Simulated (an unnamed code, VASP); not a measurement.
# Cross-check of Mg64H127 (V_H hop (2.5 A)) between VASP and the unnamed code, part 2 of 2

One calculation is typed for both programs; each brings its own data sets. How far apart do they land? Of the first pair: The structure shown is the start of the unnamed-code relaxation below; VASP solves that cell, so the two are compared at the walk's first step.

VASP 6.6.1 and the unnamed code.

So far. Step 3 (VASP: single point, PBEsol, start cell, pair 1): The run ends at a pressure of -0.67 GPa, with forces up to 1.5 eV/Å.

**4. Comparison**

Known differences besides the potentials themselves: fixed occupations in the unnamed code, narrow Gaussian smearing in VASP; the cutoff is 420 eV in the unnamed code and 520 eV in VASP (PREC = Accurate, projectors in real space); the unnamed code makes its cores anew for this functional, VASP keeps those of its PBE data sets. Total energies have different zeros and are not compared.

Forces on 7 of the 191 atoms, those with the largest forces and the largest differences (eV/Å; atoms numbered as in POSCAR):

| atom | unnamed code x, y, z | VASP x, y, z |
| --- | --- | --- |
| Mg33 | 0.713, -0.288, -1.165 | 0.720, -0.288, -1.178 |
| Mg35 | -0.891, -0.767, 0.510 | -0.899, -0.777, 0.515 |
| Mg37 | 0.747, 1.113, 0.698 | 0.753, 1.121, 0.703 |
| Mg40 | -0.103, 0.264, -0.295 | -0.104, 0.269, -0.297 |
| Mg47 | 0.608, 0.314, -0.274 | 0.613, 0.319, -0.277 |
| H135 | -0.658, -0.530, 0.279 | -0.664, -0.534, 0.281 |
| H142 | 0.007, -0.217, 0.327 | 0.007, -0.218, 0.329 |

The forces differ by 1.8 meV/Å r.m.s., which is 1.3 % of the r.m.s. force of 0.139 eV/Å (both taken over all components). The cell carries a charge of +1 e against a uniform background, so its pressure also hangs on how the neutralising background is counted, and in a defect's cell a gap may be the spacing between its levels.

**5. The unnamed code: relaxation, PBEsol**

This run makes the geometry at which the two programs are then compared.

The structure compared here is the end of the unnamed-code relaxation.

This is the run of step 2 again, met here at its other cell.

**6. VASP: single point, PBEsol, relaxed atoms in a fixed cell, pair 2**

The same cell, functional and mesh now go to VASP, with its own data sets.

The input, INCAR:

```
SYSTEM = Mg64H127
PREC = Accurate
ENCUT = 520
EDIFF = 1E-06
NELM = 120
ISMEAR = 0
SIGMA = 0.01
LREAL = Auto
ALGO = Normal
GGA = PS
NELECT = 254
NBANDS = 260
LORBIT = 11
LWAVE = .FALSE.
LCHARG = .FALSE.
ISIF = 2
ISYM = 0
LASPH = .TRUE.
GGA_COMPAT = .FALSE.
EFERMI = MIDGAP
```

The input, POSCAR:

```
Mg64H127
1.0
    0.0000000000     10.7873377600      9.7892904900
    8.9520630200      0.0000000000      9.7892904900
    8.9520630200     10.7873377600      0.0000000000
Mg H
64 127
Direct
    0.0194167452      0.3559115274      0.3950729774
    0.2706584668      0.1045722768      0.1452976956
[... 11 atom lines left out ...]
    0.4791480774      0.1405505317      0.6103798696
[... 5 atom lines left out ...]
    0.4801780697      0.6449003641      0.3549197464
[... 1 atom line left out ...]
    0.4814897308      0.6445938514      0.1046281024
[... 1 atom line left out ...]
    0.2688559790      0.6062483397      0.3948273440
[... 8 atom lines left out ...]
    0.4951215975      0.3562343323      0.4144883419
[... 1 atom line left out ...]
    0.7396576993      0.3971321705      0.0763671492
    0.9804719552      0.1441868964      0.3540980993
    0.7374376864      0.3956026366      0.3668088816
[... 1 atom line left out ...]
    0.5203864196      0.3546211927      0.1458263585
    0.7674898240      0.1038231550      0.3966034697
[... 1 atom line left out ...]
    0.7694867167      0.1061735496      0.6445157593
    0.7298777995      0.3968937708      0.6072032014
[... 3 atom lines left out ...]
    0.5200271526      0.3559198622      0.6446222203
[... 2 atom lines left out ...]
    0.7692622518      0.6017469944      0.1453675702
[... 17 atom lines left out ...]
    0.4939183679      0.2989689442      0.3142507842
[... 8 atom lines left out ...]
    0.0104306310      0.1997766801      0.1857913439
    0.2674466312      0.4457631596      0.4353463532
[... 3 atom lines left out ...]
    0.3869026154      0.3113158134      0.5660506564
[... 5 atom lines left out ...]
    0.4248749209      0.1157293217      0.5221945265
[... 7 atom lines left out ...]
    0.3543319949      0.4355855836      0.6989905505
[... 5 atom lines left out ...]
    0.4410311536      0.5202569599      0.3611156474
[... 5 atom lines left out ...]
    0.3114520413      0.7277179800      0.3863546428
[... 6 atom lines left out ...]
    0.2399497391      0.5497841723      0.5637369261
[... 4 atom lines left out ...]
    0.4284590679      0.6084768000      0.5209502959
[... 8 atom lines left out ...]
    0.6466149144      0.0652134683      0.3018164626
    0.8961008002      0.3155064415      0.0501750543
[... 1 atom line left out ...]
    0.9815153608      0.3035102295      0.3171016950
    0.6904773481      0.2710083674      0.1144477963
    0.9374354339      0.0229109109      0.3624168576
    0.5790553406      0.3828102627      0.4696565988
[... 1 atom line left out ...]
    0.8187474295      0.1445163078      0.2291727365
    0.5668664243      0.4754540033      0.1397068255
    0.8093885294      0.2311269832      0.3792980383
[... 1 atom line left out ...]
    0.7642650665      0.4547471037      0.4393697431
    0.5991159418      0.1902711004      0.4499027561
    0.8501572182      0.4293603056      0.2017920929
[... 2 atom lines left out ...]
    0.7365888955      0.0522081976      0.5644070117
[... 1 atom line left out ...]
    0.6925469328      0.2750041057      0.6037562917
[... 5 atom lines left out ...]
    0.5622956281      0.4789015080      0.6333155144
[... 1 atom line left out ...]
    0.5129657899      0.2001320518      0.6842936194
[... 3 atom lines left out ...]
    0.6461691987      0.5530198529      0.2990821884
[... 1 atom line left out ...]
    0.7399835963      0.5474665465      0.0613931090
[... 6 atom lines left out ...]
    0.8234254791      0.6309252017      0.2309507600
[... 2 atom lines left out ...]
    0.5136643146      0.6972927285      0.1854128512
[... 1 atom line left out ...]
    0.6036855324      0.6850195787      0.4481916165
[... 16 atom lines left out ...]
    0.8532410534      0.9367028481      0.6987325703
```

The input, KPOINTS:

```
Points of the shifted mesh
1
Reciprocal
 0.2500000000  0.2500000000  0.2500000000 1
```

PAW data sets: Mg and H (PBE family, release 64).

Command:

```bash
$ export OMP_NUM_THREADS=3
$ mpirun -np 1 vasp_std
```

Numbers of over 12 decimals in the logs are rounded to 6 here.

The log of the run:

```text
[banner, memory and clock lines left out]
running    1 mpi-ranks, on    1 nodes
[...]
Offloading initialized ...    1 GPUs detected
[...]
[... a notice as in an earlier step ...]

 LDA part: xc-table for (Slater+PW92), standard interpolation
 POSCAR, INCAR and KPOINTS ok, starting setup
[...]
entering main loop
       N       E                     dE             d eps       ncg     rms          rms(c)
DAV:   1     0.165751123238E+03    0.16575E+03   -0.84617E+04   520   0.769E+02
DAV:   2    -0.548186320162E+03   -0.71394E+03   -0.67445E+03   588   0.121E+02
DAV:   3    -0.601721135295E+03   -0.53535E+02   -0.53139E+02   648   0.314E+01
DAV:   4    -0.602191400064E+03   -0.47026E+00   -0.46988E+00   624   0.314E+00
DAV:   5    -0.602196176397E+03   -0.47763E-02   -0.47762E-02   640   0.351E-01BRMIX: very serious problems
 the old and the new charge density differ
 old charge density:   255.00000 new  254.00000
    0.342E+01
DAV:   6    -0.575248565718E+03    0.26948E+02   -0.14798E+01   600   0.463E+00    0.176E+01
DAV:   7    -0.565470398415E+03    0.97782E+01   -0.20433E+01   600   0.569E+00    0.257E+00
DAV:   8    -0.565630764103E+03   -0.16037E+00   -0.56431E-01   608   0.111E+00    0.660E-01
DAV:   9    -0.565621715237E+03    0.90489E-02   -0.61793E-02   632   0.340E-01    0.252E-01
[...]
DAV:  14    -0.565621303876E+03   -0.10299E-04   -0.74254E-05   616   0.127E-02    0.804E-03
DAV:  15    -0.565621304398E+03   -0.52229E-06   -0.11158E-05   552   0.467E-03    0.493E-03
DAV:  16    -0.565621304239E+03    0.15966E-06   -0.14876E-06   328   0.174E-03
   1 F= -.56562130E+03 E0= -.56562130E+03  d E =0.000000E+00
```

Hardware: 1 × NVIDIA H100 80GB HBM3 (shared with other runs) with 1 MPI rank × 3 threads of AMD EPYC 7R13 (Zen 3), shared host.

From OUTCAR (step 6):

```text
  FREE ENERGIE OF THE ION-ELECTRON SYSTEM (eV)
  ---------------------------------------------------
  free  energy   TOTEN  =      -565.6213042388 eV

  energy  without entropy=     -565.6213042388  energy(sigma->0) =     -565.62130424
```

The run ends at a pressure of -0.57 GPa, with forces up to 0.011 eV/Å.

**7. Differences**

Both answers:

| quantity | unnamed code | VASP | difference |
| --- | --- | --- | --- |
| gap on the k mesh (eV) | 3.097 | 3.087 | +0.010 |

The largest component of a force difference here is 5 meV/Å. A gap on the mesh is an upper bound, since the band edges may lie between its points. The cell carries a charge of +1 e against a uniform background, so its pressure also hangs on how the neutralising background is counted, and in a defect's cell a gap may be the spacing between its levels.

**8. Results**

```
r.m.s. force difference (single point, PBEsol, start cell, pair 1)                            : 1.8 meV/Å
difference in gap on the k mesh (single point, PBEsol, relaxed atoms in a fixed cell, pair 2) : 0.0096 eV
```

**Reading.** The r.m.s. force difference is 1.8 meV/Å (single point, PBEsol, start cell, pair 1), within the 12 meV/Å picked in this series as the mark of a large difference. The data sets hold unlike numbers of valence electrons (766 in the unnamed code and 254 in VASP), so part of the differences may come from the potentials. Such differences can come from data sets, numerical settings and the points named under the comparisons, not from the functional's error against experiment.

[Lines on the potential files, build, host, timing and source positions are cut from VASP's logs without a mark.]

[Logs are printed without paths, hosts, clocks, repeated set-up lines and the standing remarks that a program may print on its own settings, such as how far it seeks lower states.]

[Hosts, paths, dates, database ids (printed as entryN), source tags and the programs' standing remarks are cut or masked in the printed files.]

[VASP runs that did not converge can be left out without a line of their own.]
